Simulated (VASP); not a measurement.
# BaWO4 (I4_1/a) in VASP: single point with r2SCAN

Aim: the single point of BaWO4 with r2SCAN.

Program: VASP 6.6.1. These are calculated values, not measurements. Logs are shortened: lines on timing, memory, paths and dates and some standing lists are left out, and cuts for length are marked.

**1. The cell of the first run**

Symmetry: I4_1/a, No. 88, tetragonal system. The conventional cell has a = 5.667 Å, b = 5.667 Å, c = 12.739 Å, α = 90.00°, β = 90.00°, γ = 90.00°. Ba (site symmetry -4) has 8 O at 2.76 to 2.81 Å within 3.6 Å. Within 2.4 Å of W (site symmetry -4) lie 4 O at 1.78 Å. Within 2.4 Å of O (site symmetry 1) lie 1 W at 1.78 Å.

**2. Single point, r2SCAN**

POSCAR reads:

```
BaWO4
1.0
   -2.8333659050      2.8333659050      6.3692668700
    2.8333659050     -2.8333659050      6.3692668700
    2.8333659050      2.8333659050     -6.3692668700
Ba W O
2 2 8
Direct
    0.2500000000      0.7500000000      0.5000000000
    0.5000000000      0.5000000000      0.0000000000
    0.7500000000      0.2500000000      0.5000000000
    0.0000000000      0.0000000000      0.0000000000
    0.1520407486      0.0451213267      0.3536551794
    0.6914661472      0.7983855692      0.6463448206
    0.0585338528      0.4516144308      0.8536551794
    0.5483855692      0.4020407486      0.6069194220
    0.2016144308      0.8479592514      0.8930805780
    0.9548786733      0.3085338528      0.1069194220
    0.7951213267      0.9414661472      0.3930805780
    0.5979592514      0.2048786733      0.1463448206
```

INCAR.step1 reads:

```
SYSTEM = BaWO4
PREC = Accurate
ENCUT = 910
ISMEAR = 0
SIGMA = 0.01
LREAL = .False.
LASPH = .True.
NELM = 120
NBANDS = 60
GGA = PE
ALGO = Normal
EDIFF = 1E-5
LWAVE = .True.
LCHARG = .False.
GGA_COMPAT = .False.
```

INCAR.step2 reads:

```
SYSTEM = BaWO4
PREC = Accurate
ENCUT = 910
EDIFF = 1E-6
ISMEAR = 0
SIGMA = 0.01
LREAL = .False.
LASPH = .True.
NELM = 120
ALGO = Normal
ISIF = 2
LWAVE = .False.
LCHARG = .False.
METAGGA = R2SCAN
LMIXTAU = .True.
NBANDS = 60
ISTART = 1
GGA_COMPAT = .False.
```

KPOINTS reads:

```
regular mesh
0
Gamma
  3 3 3
  0 0 0
```

Potentials or basis: VASP PAW PBE potentials, release 64 (Ba_sv, W_sv, O_h).

Run with:

```console
$ cat potpaw_PBE.64/Ba_sv/POTCAR potpaw_PBE.64/W_sv/POTCAR potpaw_PBE.64/O_h/POTCAR > POTCAR
$ cp INCAR.step1 INCAR
$ mpirun -np 1 vasp_std > vasp.out
$ cp INCAR.step2 INCAR
$ mpirun -np 1 vasp_std > vasp.out
```

OUTCAR:

```text
SYSTEM = BaWO4
   PREC = Accurate
   ENCUT = 910
   EDIFF = 1E-6
   ISMEAR = 0
   LREAL = .False.
   LASPH = .True.
   NELM = 120
   ISIF = 2
   METAGGA = R2SCAN
   ISTART = 1

 ion  position               nearest neighbor table
   1  0.250  0.750  0.500-   6 2.76   9 2.76  10 2.76   5 2.76  11 2.81  12 2.81   7 2.81   8 2.81
                             3 4.01   3 4.01   3 4.01   3 4.01   2 4.26   2 4.26   2 4.26   2 4.26
   2  0.500  0.500  0.000-   7 2.76   8 2.76  11 2.76  12 2.76  10 2.81   5 2.81   6 2.81   9 2.81
                             4 4.01   4 4.01   4 4.01   4 4.01   1 4.26   1 4.26   1 4.26   1 4.26
   3  0.750  0.250  0.500-  12 1.78  11 1.78   7 1.78   8 1.78   1 4.01   1 4.01   1 4.01   1 4.01

   4  0.000  0.000  0.000-   5 1.78  10 1.78   9 1.78   6 1.78   2 4.01   2 4.01   2 4.01   2 4.01

   5  0.152  0.045  0.354-   4 1.78   1 2.76   2 2.81
   6  0.691  0.798  0.646-   4 1.78   1 2.76   2 2.81
   7  0.059  0.452  0.854-   3 1.78   2 2.76   1 2.81
   8  0.548  0.402  0.607-   3 1.78   2 2.76   1 2.81
   9  0.202  0.848  0.893-   4 1.78   1 2.76   2 2.81
  10  0.955  0.309  0.107-   4 1.78   1 2.76   2 2.81
  11  0.795  0.941  0.393-   3 1.78   2 2.76   1 2.81
  12  0.598  0.205  0.146-   3 1.78   2 2.76   1 2.81

  LATTYP: Found a body centered tetragonal cell.
 ALAT       =     5.6667318100
 C/A-ratio  =     2.2479507002

  Lattice vectors:

 A1 = (  -2.8333659050,   2.8333659050,   6.3692668700)
 A2 = (   2.8333659050,  -2.8333659050,   6.3692668700)
 A3 = (   2.8333659050,   2.8333659050,  -6.3692668700)

Analysis of symmetry for initial positions (statically):
=====================================================================
 Subroutine PRICEL returns:
 Original cell was already a primitive cell.

 Routine SETGRP: Setting up the symmetry group for a
 body centered tetragonal supercell.

 Subroutine GETGRP returns: Found  8 space group operations
 (whereof  4 operations were pure point group operations)
 out of a pool of 16 trial point group operations.

The static configuration has the point symmetry S_4 .
 The point group associated with its full space group is C_4h.

Analysis of symmetry for dynamics (positions and initial velocities):
=====================================================================
 Subroutine PRICEL returns:
 Original cell was already a primitive cell.

 Routine SETGRP: Setting up the symmetry group for a
 body centered tetragonal supercell.

 Subroutine GETGRP returns: Found  8 space group operations
 (whereof  4 operations were pure point group operations)
 out of a pool of 16 trial point group operations.

The dynamic configuration has the point symmetry S_4 .
 The point group associated with its full space group is C_4h.

 Subroutine INISYM returns: Found  8 space group operations
 (whereof  4 operations are pure point group operations),
 and found     1 'primitive' translations

----------------------------------------------------------------------------------------

                                     Primitive cell

  volume of cell :     204.5289

  direct lattice vectors                    reciprocal lattice vectors
    -2.833365905  2.833365905  6.369266870     0.000000000  0.176468560  0.078501971
     2.833365905 -2.833365905  6.369266870     0.176468560  0.000000000  0.078501971
     2.833365905  2.833365905 -6.369266870     0.176468560  0.176468560  0.000000000

  length of vectors
     7.524857817  7.524857817  7.524857817     0.193141689  0.193141689  0.249564230

  position of ions in fractional coordinates (direct lattice)
     0.250000000  0.750000000  0.500000000
     0.500000000  0.500000000  0.000000000
     0.750000000  0.250000000  0.500000000
     0.000000000  0.000000000  0.000000000
     0.152040749  0.045121327  0.353655179
     0.691466147  0.798385569  0.646344821
     0.058533853  0.451614431  0.853655179
     0.548385569  0.402040749  0.606919422
     0.201614431  0.847959251  0.893080578
     0.954878673  0.308533853  0.106919422
     0.795121327  0.941466147  0.393080578
     0.597959251  0.204878673  0.146344821

  ion indices of the primitive-cell ions
   primitive index   ion index
                 1           1
                 2           2
                 3           3
                 4           4
                 5           5
                 6           6
                 7           7
                 8           8
                 9           9
                10          10
                11          11
                12          12

----------------------------------------------------------------------------------------

 KPOINTS: regular mesh

Automatic generation of k-mesh.
 Grid dimensions read from file:
 generate k-points for:    3    3    3

 Generating k-lattice:

  Cartesian coordinates                     Fractional coordinates (reciprocal lattice)
     0.000000000  0.058822853  0.026167324     0.333333333  0.000000000  0.000000000
     0.058822853  0.000000000  0.026167324     0.000000000  0.333333333  0.000000000
     0.058822853  0.058822853  0.000000000     0.000000000  0.000000000  0.333333333

  Length of vectors
     0.064380563  0.064380563  0.083188077

  Shift w.r.t. Gamma in fractional coordinates (k-lattice)
     0.000000000  0.000000000  0.000000000

 Subroutine IBZKPT returns following result:
 ===========================================

 Found      6 irreducible k-points:

 Following reciprocal coordinates:
            Coordinates               Weight
  0.000000  0.000000  0.000000      1.000000
  0.333333  0.000000  0.000000      8.000000
  0.333333  0.333333  0.000000      8.000000
 -0.333333  0.333333  0.000000      4.000000
 -0.333333  0.333333  0.333333      4.000000
 -0.333333 -0.333333  0.333333      2.000000
   k-points           NKPTS =      6   k-points in BZ     NKDIM =      6   number of bands    NBANDS=     60
   number of dos      NEDOS =    301   number of ions     NIONS =     12
   total plane-waves  NPLWV = 512000
   dimension x,y,z NGX =    80 NGY =   80 NGZ =   80
   dimension x,y,z NGXF=   160 NGYF=  160 NGZF=  160
   ions per type =               2   2   8
   NGX,Y,Z   is equivalent  to a cutoff of  17.67, 17.67, 17.67 a.u.
   NGXF,Y,Z  is equivalent  to a cutoff of  35.35, 35.35, 35.35 a.u.
 SYSTEM =  BaWO4
   PREC   = accura    normal or accurate (medium, high low for compatibility)
   ISTART =      1    job   : 0-new  1-cont  2-samecut
   ICHARG =      0    charge: 1-file 2-atom 10-const
   ISPIN  =      1    spin polarized calculation?
   LNONCOLLINEAR =      F non collinear calculations
   LSORBIT =      F    spin-orbit coupling
   LASPH  =      T    aspherical Exc in radial PAW
   ENCUT  =  910.0 eV  66.88 Ry    8.18 a.u.  18.51 18.51 18.51*2*pi/ulx,y,z
   NELM   =    120;   NELMIN=  2; NELMDL=  0     # of ELM steps
   EDIFF  = 0.1E-05   stopping-criterion for ELM
   LREAL  =      F    real-space projection
   EDIFFG = 0.1E-04   stopping-criterion for IOM
   NSW    =      0    number of steps for IOM
   IBRION =     -1    ionic relax: 0-MD 1-quasi-New 2-CG
   NFREE  =      0    steps in history (QN), initial steepest desc. (CG)
   ISIF   =      2    stress and relaxation
   ISYM   =      2    0-nonsym 1-usesym 2-fastsym
   POTIM  = 0.5000    time-step for ionic-motion
   TEBEG  =    0.0;   TEEND  =   0.0 temperature during run
   PSTRESS=    0.0 pullay stress
   NELECT =      96.0000    total number of electrons
   NUPDOWN=      -1.0000    fix difference up-down
   EMIN   =  10.00;   EMAX   =-10.00  energy-range for DOS
   EFERMI =   0.00;   METHOD = LEGACY
   ISMEAR =     0;   SIGMA  =   0.01  broadening in eV -4-tet -1-fermi 0-gaus
   EFERMI_NEDOS =   21; number of points for ismear=-14 and -15
   IALGO  =     38    algorithm
   IMIX   =      4    mixing-type and parameters
     AMIX     =   0.40;   BMIX     =  1.00
     AMIX_MAG =   1.60;   BMIX_MAG =  1.00
  volume/ion in A,a.u.               =      17.04       115.02
  Fermi-wavevector in a.u.,A,eV,Ry     =   1.272273  2.404247 22.023460  1.618679
  Thomas-Fermi vector in A             =   2.405160
   LORBIT       =      0    0 simple, 1 ext, 2 COOP (PROOUT), +10 PAW based schemes
   METAGGA = R2SCAN    functional components
   LHFCALC =     F    Hartree Fock is set to
   AEXX    =    0.0000 exact exchange contribution
   IVDW    =     0    specifies the selected vdW correction
   LEPSILON=     F    determine dielectric tensor
   LRPA    =     F    only Hartree local field effects (RPA)
 non-spin polarized calculation
 Gauss-broadening in eV      SIGMA  =   0.01
  energy-cutoff  :      910.00
  volume of cell :      204.53
 maximum number of plane-waves:     12780
 NGX is ok and might be reduce to    80
   NGX = 37   NGY = 37   NGZ = 37

 number of electron      95.9999998 magnetization

 Free energy of the ion-electron system (eV)
  ---------------------------------------------------
  ext. energy  EPLUGINS =         0.00000000
  ---------------------------------------------------
  free energy    TOTEN  =      -237.54994552 eV

  energy without entropy =     -237.54994552  energy(sigma->0) =     -237.54994552

 E-fermi :   0.7570     XC(G=0): -10.1239

 val. band max:        0.5119963500   @ k =   0.0000   0.0000   0.0000
 cond. band min:       5.7803307873   @ k =  -0.3333  -0.3333   0.3333
 fundamental gap:      5.2683344373
 Fermi energy:         0.7570360226

 k-point     1 :       0.0000    0.0000    0.0000
  band No.  band energies     occupation
      1     -74.4459      2.00000
      2     -74.4458      2.00000
      3     -38.2085      2.00000
      4     -38.2085      2.00000
      5     -38.2070      2.00000
      6     -38.2070      2.00000
[... 367 lines left out ...]
     59       8.1773      0.00000
     60       8.4805      0.00000

------------------------ aborting loop because EDIFF is reached ----------------------------------------

  FORCE on cell =-STRESS in cart. coord.  units (eV):
  Direction    XX          YY          ZZ          XY          YZ          ZX
  --------------------------------------------------------------------------------------
  -------------------------------------------------------------------------------------
  Total        1.3410348      1.3410348      1.4344122      0.0000006     -0.0000000      0.0000000
  in kB       10.5049953     10.5049953     11.2364672      0.0000046     -0.0000000      0.0000000
  external PRESSURE =      10.7488193 kB  Pullay stress =       0.0000000 kB

 VOLUME and BASIS-vectors are now :
 -----------------------------------------------------------------------------
  energy-cutoff  :      910.00
  volume of cell :      204.53
      direct lattice vectors                 reciprocal lattice vectors
    -2.833365905  2.833365905  6.369266870     0.000000000  0.176468560  0.078501971
     2.833365905 -2.833365905  6.369266870     0.176468560  0.000000000  0.078501971
     2.833365905  2.833365905 -6.369266870     0.176468560  0.176468560  0.000000000

 POSITION                                       TOTAL-FORCE (eV/Angst)
 -----------------------------------------------------------------------------------
      2.83337      0.00000      3.18463         0.000000     -0.000000      0.000000
      0.00000      0.00000      6.36927         0.000000     -0.000000      0.000000
      0.00000      2.83337      3.18463         0.000000     -0.000000      0.000000
      0.00000      0.00000      0.00000         0.000000     -0.000000      0.000000
      0.69909      1.30498     -0.99675         0.139228      0.250477     -0.198885
      2.13427      1.52839      5.37252        -0.139228     -0.250477     -0.198885
      3.53246      1.30498     -2.18789         0.139228      0.250477      0.198885
      1.30498      2.13427      2.18789         0.250477     -0.139228     -0.198885
      4.36176      0.69909      0.99675        -0.250477      0.139228      0.198885
     -1.52839      2.13427      7.36601         0.250477     -0.139228      0.198885
      1.52839      0.69909      8.55715        -0.250477      0.139228     -0.198885
     -0.69909      1.52839      4.18138        -0.139228     -0.250477      0.198885
 -----------------------------------------------------------------------------------
    total drift:                                0.000000     -0.000000      0.000000

  FREE ENERGIE OF THE ION-ELECTRON SYSTEM (eV)
  ---------------------------------------------------
  free  energy   TOTEN  =      -237.5499455182 eV

  energy  without entropy=     -237.5499455182  energy(sigma->0) =     -237.54994552
```

Wall time 30 min (1 thread of Intel Xeon Platinum 8488C (Sapphire Rapids), shared host); peak memory 1.2 GiB.

What came out:

```
Free energy            : -237.5499 eV
Pressure               : 1.1 GPa
Largest force          : 0.349 eV/Å
Band gap on the k mesh : 5.27 eV (least direct gap 5.29 eV)
```

Forces on the atoms (eV/Å):
```
Ba   0.000  0.000  0.000
Ba   0.000  0.000  0.000
W    0.000  0.000  0.000
W    0.000  0.000  0.000
O    0.139  0.250 -0.199
O   -0.139 -0.250 -0.199
O    0.139  0.250  0.199
O    0.250 -0.139 -0.199
O   -0.250  0.139  0.199
O    0.250 -0.139  0.199
O   -0.250  0.139 -0.199
O   -0.139 -0.250  0.199
```

Levels at points of the mesh, in eV from the valence-band top:
| k point | band 45 | band 46 | band 47 | band 48 | band 49 | band 50 | band 51 | band 52 |
| --- | --- | --- | --- | --- | --- | --- | --- | --- |
| (0.00, 0.00, 0.00) | -0.47 | -0.24 | 0.00 | 0.00 | 5.29 | 5.50 | 5.71 | 5.86 |

Caveat: the PAW data sets were made with another functional, which shifts forces and pressure a little; spin-orbit coupling is left out, which moves the levels of the heavy elements. A k mesh can miss the band edges.
